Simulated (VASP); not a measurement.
# BN (F-43m) in VASP: single point with LDA

Aim: the single point of BN with LDA.

Program: VASP 6.6.1. These are calculated values, not measurements. Logs are shortened: lines on timing, memory, paths and dates and some standing lists are left out, and cuts for length are marked.

## 1. The cell of the first run

It takes space group F-43m (No. 216, cubic). The conventional cell has a = 3.624 Å, b = 3.624 Å, c = 3.624 Å, α = 90.00°, β = 90.00°, γ = 90.00°. B (site symmetry -43m) has 4 N at 1.57 Å within 2.1 Å. Within 2.1 Å of N (site symmetry -43m) lie 4 B at 1.57 Å.

## 2. Single point, LDA

INCAR

```
SYSTEM = BN
PREC = Accurate
ENCUT = 600
EDIFF = 1E-6
ISMEAR = 0
SIGMA = 0.01
LREAL = Auto
LASPH = .TRUE.
NELM = 120
ALGO = Normal
ISIF = 2
LWAVE = .FALSE.
LCHARG = .FALSE.
GGA = CA
NBANDS = 86
GGA_COMPAT = .FALSE.
```

KPOINTS

```
Automatic mesh
0
Gamma
  1 1 1
  0.25 0.25 0.25
```

POSCAR

```
BN
1.0
   -3.6241103844      3.6241103844     -3.6241103844
    3.6241103844      3.6241103844      3.6241103844
    3.6241103844     -3.6241103844     -3.6241103844
B N
16 16
Direct
    0.0000000000      0.0000000000      0.0000000000
    0.0000000000      0.2500000000      0.7500000000
    0.0000000000      0.5000000000      0.5000000000
    0.0000000000      0.7500000000      0.2500000000
    0.2500000000      0.0000000000      0.7500000000
    0.2500000000      0.2500000000      0.5000000000
    0.2500000000      0.5000000000      0.2500000000
    0.2500000000      0.7500000000      0.0000000000
    0.5000000000      0.0000000000      0.5000000000
    0.5000000000      0.2500000000      0.2500000000
    0.5000000000      0.5000000000      0.0000000000
    0.5000000000      0.7500000000      0.7500000000
    0.7500000000      0.0000000000      0.2500000000
    0.7500000000      0.2500000000      0.0000000000
    0.7500000000      0.5000000000      0.7500000000
    0.7500000000      0.7500000000      0.5000000000
    0.0000000000      0.0000000000      0.2500000000
    0.0000000000      0.2500000000      0.0000000000
    0.0000000000      0.5000000000      0.7500000000
    0.0000000000      0.7500000000      0.5000000000
    0.2500000000      0.0000000000      0.0000000000
    0.2500000000      0.2500000000      0.7500000000
    0.2500000000      0.5000000000      0.5000000000
    0.2500000000      0.7500000000      0.2500000000
    0.5000000000      0.0000000000      0.7500000000
    0.5000000000      0.2500000000      0.5000000000
    0.5000000000      0.5000000000      0.2500000000
    0.5000000000      0.7500000000      0.0000000000
    0.7500000000      0.0000000000      0.5000000000
    0.7500000000      0.2500000000      0.2500000000
    0.7500000000      0.5000000000      0.0000000000
    0.7500000000      0.7500000000      0.7500000000
```

Potentials or basis: VASP PAW LDA potentials, release 64 (B, N).

Started as:

```console
> cat potpaw_LDA.64/B/POTCAR potpaw_LDA.64/N/POTCAR > POTCAR
> mpirun -np 1 vasp_std > vasp.out
```

OUTCAR:

```text
SYSTEM = BN
   PREC = Accurate
   ENCUT = 600
   EDIFF = 1E-6
   ISMEAR = 0
   LREAL = Auto
   LASPH = .TRUE.
   NELM = 120
   ISIF = 2
   GGA = CA

 ion  position               nearest neighbor table
   1  0.000  0.000  0.000-  17 1.57  18 1.57  21 1.57  32 1.57
   2  0.000  0.250  0.750-  18 1.57  19 1.57  22 1.57  29 1.57
   3  0.000  0.500  0.500-  19 1.57  20 1.57  23 1.57  30 1.57
   4  0.000  0.750  0.250-  17 1.57  20 1.57  24 1.57  31 1.57
   5  0.250  0.000  0.750-  20 1.57  21 1.57  22 1.57  25 1.57
   6  0.250  0.250  0.500-  17 1.57  22 1.57  23 1.57  26 1.57
[... 24 lines left out ...]
  31  0.750  0.500  0.000-   4 1.57  11 1.57  14 1.57  15 1.57
  32  0.750  0.750  0.750-   1 1.57  12 1.57  15 1.57  16 1.57

  LATTYP: Found a body centered cubic cell.
 ALAT       =     7.2482207688

  Lattice vectors:

 A1 = (  -3.6241103844,   3.6241103844,  -3.6241103844)
 A2 = (   3.6241103844,   3.6241103844,   3.6241103844)
 A3 = (   3.6241103844,  -3.6241103844,  -3.6241103844)

Analysis of symmetry for initial positions (statically):
=====================================================================
 Subroutine PRICEL returns following result:

  LATTYP: Found a face centered cubic cell.
 ALAT       =     3.6241103844

  Lattice vectors:

 A1 = (   1.8120551922,   0.0000000000,   1.8120551922)
 A2 = (  -0.0000000000,  -1.8120551922,   1.8120551922)
 A3 = (   1.8120551922,  -1.8120551922,   0.0000000000)

  16 primitive cells build up your supercell.

 Routine SETGRP: Setting up the symmetry group for a
 body centered cubic supercell.

 Subroutine GETGRP returns: Found 24 space group operations
 (whereof 24 operations were pure point group operations)
 out of a pool of 48 trial point group operations.

The static configuration has the point symmetry T_d .

Analysis of symmetry for dynamics (positions and initial velocities):
=====================================================================
 Subroutine PRICEL returns following result:

  LATTYP: Found a face centered cubic cell.
 ALAT       =     3.6241103844

  Lattice vectors:

 A1 = (   1.8120551922,   0.0000000000,   1.8120551922)
 A2 = (  -0.0000000000,  -1.8120551922,   1.8120551922)
 A3 = (   1.8120551922,  -1.8120551922,   0.0000000000)

  16 primitive cells build up your supercell.

 Routine SETGRP: Setting up the symmetry group for a
 body centered cubic supercell.

 Subroutine GETGRP returns: Found 24 space group operations
 (whereof 24 operations were pure point group operations)
 out of a pool of 48 trial point group operations.

The dynamic configuration has the point symmetry T_d .

 Subroutine INISYM returns: Found 24 space group operations
 (whereof 24 operations are pure point group operations),
 and found    16 'primitive' translations

----------------------------------------------------------------------------------------

                                     Primitive cell

  volume of cell :      11.8999

  direct lattice vectors                    reciprocal lattice vectors
     1.812055192  0.000000000  1.812055192     0.275929785  0.275929785  0.275929785
    -0.000000000 -1.812055192  1.812055192    -0.275929785 -0.275929785  0.275929785
     1.812055192 -1.812055192  0.000000000     0.275929785 -0.275929785 -0.275929785

  length of vectors
     2.562633029  2.562633029  2.562633029     0.477924407  0.477924407  0.477924407

  position of ions in fractional coordinates (direct lattice)
     0.000000000  0.000000000  0.000000000
     0.750000000  0.750000000  0.750000000

  ion indices of the primitive-cell ions
   primitive index   ion index
                 1           1
                 2          17

----------------------------------------------------------------------------------------

 KPOINTS: Automatic mesh

Automatic generation of k-mesh.
 Grid dimensions read from file:
 generate k-points for:    1    1    1

 Generating k-lattice:

  Cartesian coordinates                     Fractional coordinates (reciprocal lattice)
     0.000000000  0.137964893 -0.137964893     1.000000000  0.000000000  0.000000000
     0.137964893  0.137964893  0.000000000     0.000000000  1.000000000  0.000000000
     0.137964893  0.000000000 -0.137964893     0.000000000  0.000000000  1.000000000

  Length of vectors
     0.195111822  0.195111822  0.195111822

  Shift w.r.t. Gamma in fractional coordinates (k-lattice)
     0.250000000  0.250000000  0.250000000

 Subroutine IBZKPT returns following result:
 ===========================================

 Found      1 irreducible k-points:

 Following reciprocal coordinates:
            Coordinates               Weight
  0.250000  0.250000  0.250000      2.000000
   k-points           NKPTS =      1   k-points in BZ     NKDIM =      1   number of bands    NBANDS=     86
   number of dos      NEDOS =    301   number of ions     NIONS =     32
   total plane-waves  NPLWV = 125000
   dimension x,y,z NGX =    50 NGY =   50 NGZ =   50
   dimension x,y,z NGXF=   100 NGYF=  100 NGZF=  100
   ions per type =              16  16
   NGX,Y,Z   is equivalent  to a cutoff of  13.24, 13.24, 13.24 a.u.
   NGXF,Y,Z  is equivalent  to a cutoff of  26.48, 26.48, 26.48 a.u.
 SYSTEM =  BN
   PREC   = accura    normal or accurate (medium, high low for compatibility)
   ISTART =      0    job   : 0-new  1-cont  2-samecut
   ICHARG =      2    charge: 1-file 2-atom 10-const
   ISPIN  =      1    spin polarized calculation?
   LNONCOLLINEAR =      F non collinear calculations
   LSORBIT =      F    spin-orbit coupling
   LASPH  =      T    aspherical Exc in radial PAW
   ENCUT  =  600.0 eV  44.10 Ry    6.64 a.u.  12.54 12.54 12.54*2*pi/ulx,y,z
   NELM   =    120;   NELMIN=  2; NELMDL= -5     # of ELM steps
   EDIFF  = 0.1E-05   stopping-criterion for ELM
   LREAL  =      T    real-space projection
   EDIFFG = 0.1E-04   stopping-criterion for IOM
   NSW    =      0    number of steps for IOM
   IBRION =     -1    ionic relax: 0-MD 1-quasi-New 2-CG
   NFREE  =      0    steps in history (QN), initial steepest desc. (CG)
   ISIF   =      2    stress and relaxation
   ISYM   =      2    0-nonsym 1-usesym 2-fastsym
   POTIM  = 0.5000    time-step for ionic-motion
   TEBEG  =    0.0;   TEEND  =   0.0 temperature during run
   PSTRESS=    0.0 pullay stress
   NELECT =     128.0000    total number of electrons
   NUPDOWN=      -1.0000    fix difference up-down
   EMIN   =  10.00;   EMAX   =-10.00  energy-range for DOS
   EFERMI =   0.00;   METHOD = LEGACY
   ISMEAR =     0;   SIGMA  =   0.01  broadening in eV -4-tet -1-fermi 0-gaus
   EFERMI_NEDOS =   21; number of points for ismear=-14 and -15
   IALGO  =     38    algorithm
   IMIX   =      4    mixing-type and parameters
     AMIX     =   0.40;   BMIX     =  1.00
     AMIX_MAG =   1.60;   BMIX_MAG =  1.00
  volume/ion in A,a.u.               =       5.95        40.15
  Fermi-wavevector in a.u.,A,eV,Ry     =   1.434135  2.710122 27.983695  2.056744
  Thomas-Fermi vector in A             =   2.553577
   LORBIT       =      0    0 simple, 1 ext, 2 COOP (PROOUT), +10 PAW based schemes
   GGA     = CA    functional components
   LHFCALC =     F    Hartree Fock is set to
   AEXX    =    0.0000 exact exchange contribution
   IVDW    =     0    specifies the selected vdW correction
   LEPSILON=     F    determine dielectric tensor
   LRPA    =     F    only Hartree local field effects (RPA)
 non-spin polarized calculation
 Gauss-broadening in eV      SIGMA  =   0.01
  energy-cutoff  :      600.00
  volume of cell :      190.40
 maximum number of plane-waves:      6356
 NGX is ok and might be reduce to    50
   NGX = 25   NGY = 25   NGZ = 25

 number of electron     127.9999968 magnetization

 Free energy of the ion-electron system (eV)
  ---------------------------------------------------
  ext. energy  EPLUGINS =         0.00000000
  ---------------------------------------------------
  free energy    TOTEN  =      -309.37237053 eV

  energy without entropy =     -309.37237053  energy(sigma->0) =     -309.37237053

 E-fermi :   6.3097     XC(G=0): -13.0631

 val. band max:        6.1934561349   @ k =   0.2500   0.2500   0.2500
 cond. band min:      14.7024948690   @ k =   0.2500   0.2500   0.2500
 fundamental gap:      8.5090387341
 Fermi energy:         6.3096703452

 k-point     1 :       0.2500    0.2500    0.2500
  band No.  band energies     occupation
      1     -11.1967      2.00000
      2     -11.1967      2.00000
      3     -11.1967      2.00000
      4     -11.1967      2.00000
      5      -7.9899      2.00000
      6      -7.9899      2.00000
[... 68 lines left out ...]
     75      14.7025      0.00000
     76      14.7025      0.00000
 [bands above 76 left out]

------------------------ aborting loop because EDIFF is reached ----------------------------------------

  FORCE on cell =-STRESS in cart. coord.  units (eV):
  Direction    XX          YY          ZZ          XY          YZ          ZX
  --------------------------------------------------------------------------------------
  -------------------------------------------------------------------------------------
  Total      -15.2860963    -15.2860963    -15.2860963     -0.0000000     -0.0000000      0.0000000
  in kB     -128.6301958   -128.6301958   -128.6301958     -0.0000000     -0.0000000      0.0000000
  external PRESSURE =    -128.6301958 kB  Pullay stress =       0.0000000 kB

 VOLUME and BASIS-vectors are now :
 -----------------------------------------------------------------------------
  energy-cutoff  :      600.00
  volume of cell :      190.40
      direct lattice vectors                 reciprocal lattice vectors
    -3.624110384  3.624110384 -3.624110384     0.000000000  0.137964893 -0.137964893
     3.624110384  3.624110384  3.624110384     0.137964893  0.137964893  0.000000000
     3.624110384 -3.624110384 -3.624110384     0.137964893  0.000000000 -0.137964893

 POSITION                                       TOTAL-FORCE (eV/Angst)
 -----------------------------------------------------------------------------------
      0.00000      0.00000      0.00000         0.000000      0.000000     -0.000000
      3.62411     -1.81206     -1.81206         0.000000      0.000000     -0.000000
      3.62411      0.00000      0.00000         0.000000     -0.000000     -0.000000
      3.62411      1.81206      1.81206         0.000000      0.000000     -0.000000
      1.81206     -1.81206     -3.62411         0.000000      0.000000     -0.000000
      1.81206      0.00000     -1.81206         0.000000     -0.000000     -0.000000
[... 24 lines left out ...]
     -0.90603      4.53014     -0.90603        -0.000000      0.000000      0.000000
      2.71808      2.71808     -2.71808        -0.000000      0.000000      0.000000
 -----------------------------------------------------------------------------------
    total drift:                               -0.000008     -0.000008      0.000008

  FREE ENERGIE OF THE ION-ELECTRON SYSTEM (eV)
  ---------------------------------------------------
  free  energy   TOTEN  =      -309.3723705283 eV

  energy  without entropy=     -309.3723705283  energy(sigma->0) =     -309.37237053
```

It took 32 s on 1 thread of Intel Xeon 6975P-C (Granite Rapids), shared host; peak memory 0.26 GiB.

What came out:

```
Free energy            : -309.3724 eV
Pressure               : -12.9 GPa
Band gap on the k mesh : 8.51 eV
```

Caveat: the k points lie up to 1.23 Å⁻¹ apart; a shifted mesh leaves out Γ, where band edges can lie.
